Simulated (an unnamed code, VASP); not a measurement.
# AlP: VASP beside the unnamed code

One calculation is typed for both programs; each brings its own data sets. How far apart do they land? The cell is taken from a series of runs on this material, whose earlier steps may have relaxed, scaled, displaced or heated it; both programs get it as it stands.

Calculated with the unnamed code; plane waves, with VASP 6.6.1 beside it; PBE.

## Step 1: The starting structure

The structure is trigonal, space group R3m (No. 160). The conventional cell has a = 3.972 Å, b = 3.972 Å, c = 9.444 Å, α = 90.00°, β = 90.00°, γ = 120.00°. Nearest to Al lie 4 P at 2.39 to 2.42 Å. P has 4 Al at 2.39 to 2.42 Å nearest. Farther neighbours are not listed.

## Step 2: unnamed code: zone-centre phonons, PBE, pair 1

The unnamed code runs on its PAW soft_1 files.

Second derivatives magnify differences that forces hide, and they need a tight electronic threshold.

Contents of input.yaml:

```yaml
crystal:
  lattice:
    - [-0.0548898243, 2.7537602838, 2.7537602838]
    - [2.7537602838, -0.0548898243, 2.7537602838]
    - [2.7537602838, 2.7537602838, -0.0548898243]
  atoms:
    - { symbol: Al, position: [0.0013700044, 0.0013700044, 0.0013700044] }
    - { symbol: P, position: [0.7486299956, 0.7486299956, 0.7486299956] }
kpoints:
  mp_grid: { grid: [12, 12, 12] }
hamiltonian:
  xc: pbe
  pseudopotentials: { kind: paw, paw: { folder: soft_1 } }
scf:
  occupations: { method: fixed }
output:
  eigenvalues: true
phonons:
  method: dfpt
  dielectric: true
  rigid_motions: translations
```

Started as:

```bash
dft run input.yaml --threads 4 --pin off --max-ram 10240MiB --backend cpu --events-out ev --progress --plain --runs-dir out
```

Numbers of over 12 decimals in the logs are rounded to 6 here.

Log:

```text
Engine: dft, aarch64-unknown-linux-gnu
Pseudopotentials: kind: paw
Pseudopotential: Al, paw, valence charge 3, recommended cutoff 420 eV (normal), soft_1/Al.paw
Pseudopotential: P, paw, valence charge 5, recommended cutoff 420 eV (normal), soft_1/P.paw
Functional definition: PBE
  parameter kappa = 0.804
  parameter beta = 0.066725
  exchange = pbe_x(kappa = kappa, mu = beta*pi^2/3)
  correlation = pbe_c(beta = beta)
Crystal: 2 atoms, lattice volume = 43.013 Å³
Basis set: ecut = 420 eV, 869 PW (Γ), exchange–correlation on 54×54×54 points (8 copies of the dense FFT grid, shifted against one another)
Bands: 8, of which v1, the nominal top of the filled ones, is band 4 counted from 1 (3 counted from 0)
Symmetry: 6 space group operations
k-points: 476 of 1728 (irreducible under 2 space group operations, time reversal used)
Non-local potential: Al, projectors of the file, l = 0: 2, l = 1: 2, l = 2: 1
Non-local potential: P, projectors of the file, l = 0: 2, l = 1: 2, l = 2: 1
PAW form: soft (Blöchl's): semilocal exchange-correlation on the pseudo side does not see the compensation charge
PAW one-centre angular grid: Al, 110 points (default); XC on 64 Gauss nodes
PAW one-centre angular grid: P, 110 points (default); XC on 64 Gauss nodes
Initial density: superposition of atomic densities (chi_scale 0.1, normalization cell, long waves kept (reshape's long-wave potential 0.00 eV rms))
Initial wavefunctions: pseudopotential atomic-orbital guess
Functional: x = pbe(κ = 0.804, μ = 0.219515), c = pbe(β = 0.066725)
SCF iter   1: F=—  HF=-1294.681687 eV  |F-HF|=—  |Δ(HF+E_count)|=         —  Δρ=4.21e-2  dr2=1.02e0  ethr=3.10e-3  ⟨swp⟩=5.3  Hψ=28144  notcnv=0  defer=929
preconditioner: auto → none  [insulator: Δε(μ)=2.109 eV  Ē_g=9.944 eV  n_scr=8 (ndim 8)  ℏωp=16.0 eV  f_vac=0.000  ε∞_Penn≈3.6]
SCF iter   2: F=—  HF=-1294.441263 eV  |F-HF|=—  |Δ(HF+E_count)|=   2.40e-1  Δρ=1.82e-2  dr2=1.02e-1  ethr=3.10e-3  ⟨swp⟩=3.3  Hψ=10800  notcnv=0  defer=905
SCF iter   3: F=—  HF=-1294.428538 eV  |F-HF|=—  |Δ(HF+E_count)|=   1.27e-2  Δρ=6.45e-3  dr2=1.47e-2  ethr=1.27e-3  ⟨swp⟩=1.9  Hψ=4543  notcnv=0  defer=918
SCF iter   4: F=—  HF=-1294.427340 eV  |F-HF|=—  |Δ(HF+E_count)|=   1.20e-3  Δρ=4.60e-4  dr2=8.07e-5  ethr=1.84e-4  ⟨swp⟩=3.0  Hψ=5924  notcnv=0  defer=941
SCF iter   5: F=—  HF=-1294.427386 eV  |F-HF|=—  |Δ(HF+E_count)|=   4.57e-5  Δρ=8.40e-5  dr2=2.21e-6  ethr=1.01e-6  ⟨swp⟩=2.1  Hψ=6508  notcnv=0  defer=921
SCF iter   6: F=—  HF=-1294.427387 eV  |F-HF|=—  |Δ(HF+E_count)|=   1.15e-6  Δρ=2.29e-5  dr2=1.53e-7  ethr=2.76e-8  ⟨swp⟩=2.7  Hψ=5909  notcnv=0  defer=516
SCF iter   7: F=—  HF=-1294.427387 eV  |F-HF|=—  |Δ(HF+E_count)|=   8.10e-8  Δρ=2.96e-6  dr2=5.55e-9  ethr=1.91e-9  ⟨swp⟩=2.4  Hψ=5655  notcnv=0  defer=338
SCF iter   8: F=-1294.427387 eV  HF=-1294.427387 eV  |F-HF|=2.66e-11  |Δ(HF+E_count)|=  1.02e-10  Δρ=3.32e-7  dr2=3.85e-11  ethr=1.25e-12  ⟨swp⟩=8.2  Hψ=33312  notcnv=0
SCF 1 converged in 8 iterations: F = -1294.427387 eV  dr2 = 3.85e-11
  greatest PAW one-centre occupation: 0.773 electrons in one spin orbital (limit 2), on the P atom at site 1 (counted from 0), in its partial waves of l = 0
NSCF: frozen V_eff on 5 k-points
DFPT response loops at Γ: preconditioner auto → none (the input reference at scf.mixing.eps_inf says where Resta's filter doesn't serve); β = 0.50; Broyden in place of MSR1
── the response to a field inside a basis, on 12×12×12 k-points: an SCF that follows is theirs, and a resumed run solves both again ──
Bands: 5, of which v1, the nominal top of the filled ones, is band 4 counted from 1 (3 counted from 0)
k-points: 182 of 1728 (time reversal used)
Initial density: handed on by an earlier stage of this run
Initial wavefunctions: pseudopotential atomic-orbital guess (no wavefunctions were taken with the density)
Eigensolver: Dense (182 Hₖ)
SCF iter   1: F=—  HF=-1294.426922 eV  |F-HF|=—  |Δ(HF+E_count)|=         —  Δρ=2.67e-5  dr2=5.60e-8  ethr=1.00e-1
preconditioner: auto → none  [insulator: Δε(μ)=1.677 eV  Ē_g=7.611 eV  n_scr=8 (ndim 8)  ℏωp=16.0 eV  f_vac=0.000  ε∞_Penn≈5.4]
SCF iter   2: F=-1294.426923 eV  HF=-1294.426923 eV  |F-HF|=1.15e-7  |Δ(HF+E_count)|=   3.34e-7  Δρ=1.36e-5  dr2=1.50e-8  ethr=7.00e-10
SCF 1 converged in 2 iterations: F = -1294.426923 eV  dr2 = 1.50e-8
DFPT response loops at Γ: mixed as the last ones told, above
SCF converged after 8 iterations
Free energy (F): -1294.427387 eV
Harris-Foulkes:  -1294.427387 eV  (|F-HF|=2.66e-11)
Internal energy: -1294.427387 eV  (E = F + TS)
E sigma→0 (E₀):  -1294.427387 eV
Fermi energy:    4.653326 eV
--- Per-component energies (eV) ---
  E_band       = 1.640710
  E_kinetic    = 90.476369
  E_local      = -82.486140  (includes V_loc(G=0)·N_el)
  E_nonlocal   = 42.189044
  E_hartree    = 26.115202
  E_xc         = -110.200974
  E_vxc        = -89.622791  (∫ρ·V_xc dr)
  E_paw        = -1027.578274  (= ΣΔE_a)
  E_vpaw       = -11.146129  (= ΣTr[D̂ρ^β])
  E_aug_tail   = -0.000002  (compensation charges beyond the density's cutoff)
  E_ewald      = -232.942610
  E_smearing   = -0.000000  (= −TS)
  E_closure    = -0.000000  (closes the sum)
  Σ components = -1294.427387   (vs F -1294.427387, Δ=0.00e0)
--- Band table (eV; the first three rows and the last of 476) ---
  k-point 0: bands = ["-6.6755", "4.4463", "4.4463", "4.6533", "7.3062", "8.8860", "8.8860", "9.2840"]
  k-point 1: bands = ["-6.6044", "3.8307", "4.3860", "4.5668", "7.7221", "9.0144", "9.0145", "9.3801"]
  k-point 2: bands = ["-6.3968", "2.6315", "4.2371", "4.3972", "7.8983", "9.3022", "9.5411", "9.8838"]
  k-point 475: bands = ["-5.0332", "-0.7031", "3.6561", "3.6561", "6.8787", "9.1658", "9.1658", "12.4858"]
--- Phonons (Γ-DFPT): 2 representative perturbations + reference, on 476 of 1728 k-points (Σ response iterations 6) ---
  k mesh reduced under 2 symmetry operations, with k and −k counted as one. Each operation leaves every solved perturbation unchanged. A smaller set is not considered because the run solves the response to a homogeneous field
  ASR residual: 2.430e-5 → 0.000e0 eV/Å²; symmetrization residual: 7.597e-7 eV/Å²
  ASR residual per site (eV/Å²): 8.32e-6 2.43e-5
  Γ frequencies (cm⁻¹): 0.00 0.00 0.00 407.20 407.20 418.56
  ε∞ (high-frequency dielectric tensor):
        8.206266    -0.072333    -0.072333
       -0.072333     8.206266    -0.072333
       -0.072333    -0.072333     8.206266
  ε⁰ (static dielectric tensor: ions relaxed, cell fixed):
       10.620344    -0.173651    -0.173651
       -0.173651    10.620344    -0.173651
       -0.173651    -0.173651    10.620344
  ε⁰ − ε∞ (ionic part):
        2.414078    -0.101318    -0.101318
       -0.101318     2.414078    -0.101318
       -0.101318    -0.101318     2.414078
  softest optical mode at Γ: 407.20 cm⁻¹; the repairs (sum rule, projections) moved no ω² at Γ by more than (0.69 cm⁻¹)²
  Born effective charges Z* (e; rows j = field, columns β = displacement):
    site 0:
         2.26521   -0.02767   -0.02767
        -0.02767    2.26521   -0.02767
        -0.02767   -0.02767    2.26521
    site 1:
        -2.26521    0.02767    0.02767
         0.02767   -2.26521    0.02767
         0.02767    0.02767   -2.26521
  Z* charge neutrality: 8.876e-4 e pre-enforcement
  solved inside a basis spanned on kpoints, on 12×12×12 k-points, its susceptibility summed on 16×16×16: ε∞ is read to err by 2.5e-2, Z* by 9.8e-3 e (field_mesh: kpoints solves on kpoints); Z* is corrected for what the basis lacks
  optical modes at Γ without the LO–TO term, one row a degenerate level:
      ω (cm⁻¹)  modes    IR ((D/Å)²/amu)
        407.20      2            16.8223
        418.56      1             7.8133
  optical modes at Γ + LO–TO along q̂ = [1.0000, 0.0000, 0.0000]:
      ω (cm⁻¹)  modes    IR ((D/Å)²/amu)
        407.20      1             8.4112
        414.50      1             8.0565
        467.78      1             8.1679
  optical modes at Γ + LO–TO along q̂ = [0.0000, 1.0000, 0.0000]:
      ω (cm⁻¹)  modes    IR ((D/Å)²/amu)
        407.20      1             8.4112
        414.50      1             8.0565
        467.78      1             8.1679
  optical modes at Γ + LO–TO along q̂ = [0.0000, 0.0000, 1.0000]:
      ω (cm⁻¹)  modes    IR ((D/Å)²/amu)
        407.20      1             8.4112
        414.50      1             8.0565
        467.78      1             8.1679
```

It took 25 s on 4 threads of Arm Neoverse V1, shared host; peak memory 0.77 GiB.

(Continued in part 2 of 3.)

[Lines on the potential files, build, host, timing and source positions are cut from VASP's logs without a mark.]

[Logs are printed without paths, hosts, clocks, repeated set-up lines and the standing remarks that a program may print on its own settings, such as how far it seeks lower states.]

[Hosts, paths, dates, database ids (printed as entryN), source tags and the programs' standing remarks are cut or masked in the printed files.]

[VASP runs that did not converge can be left out without a line of their own.]
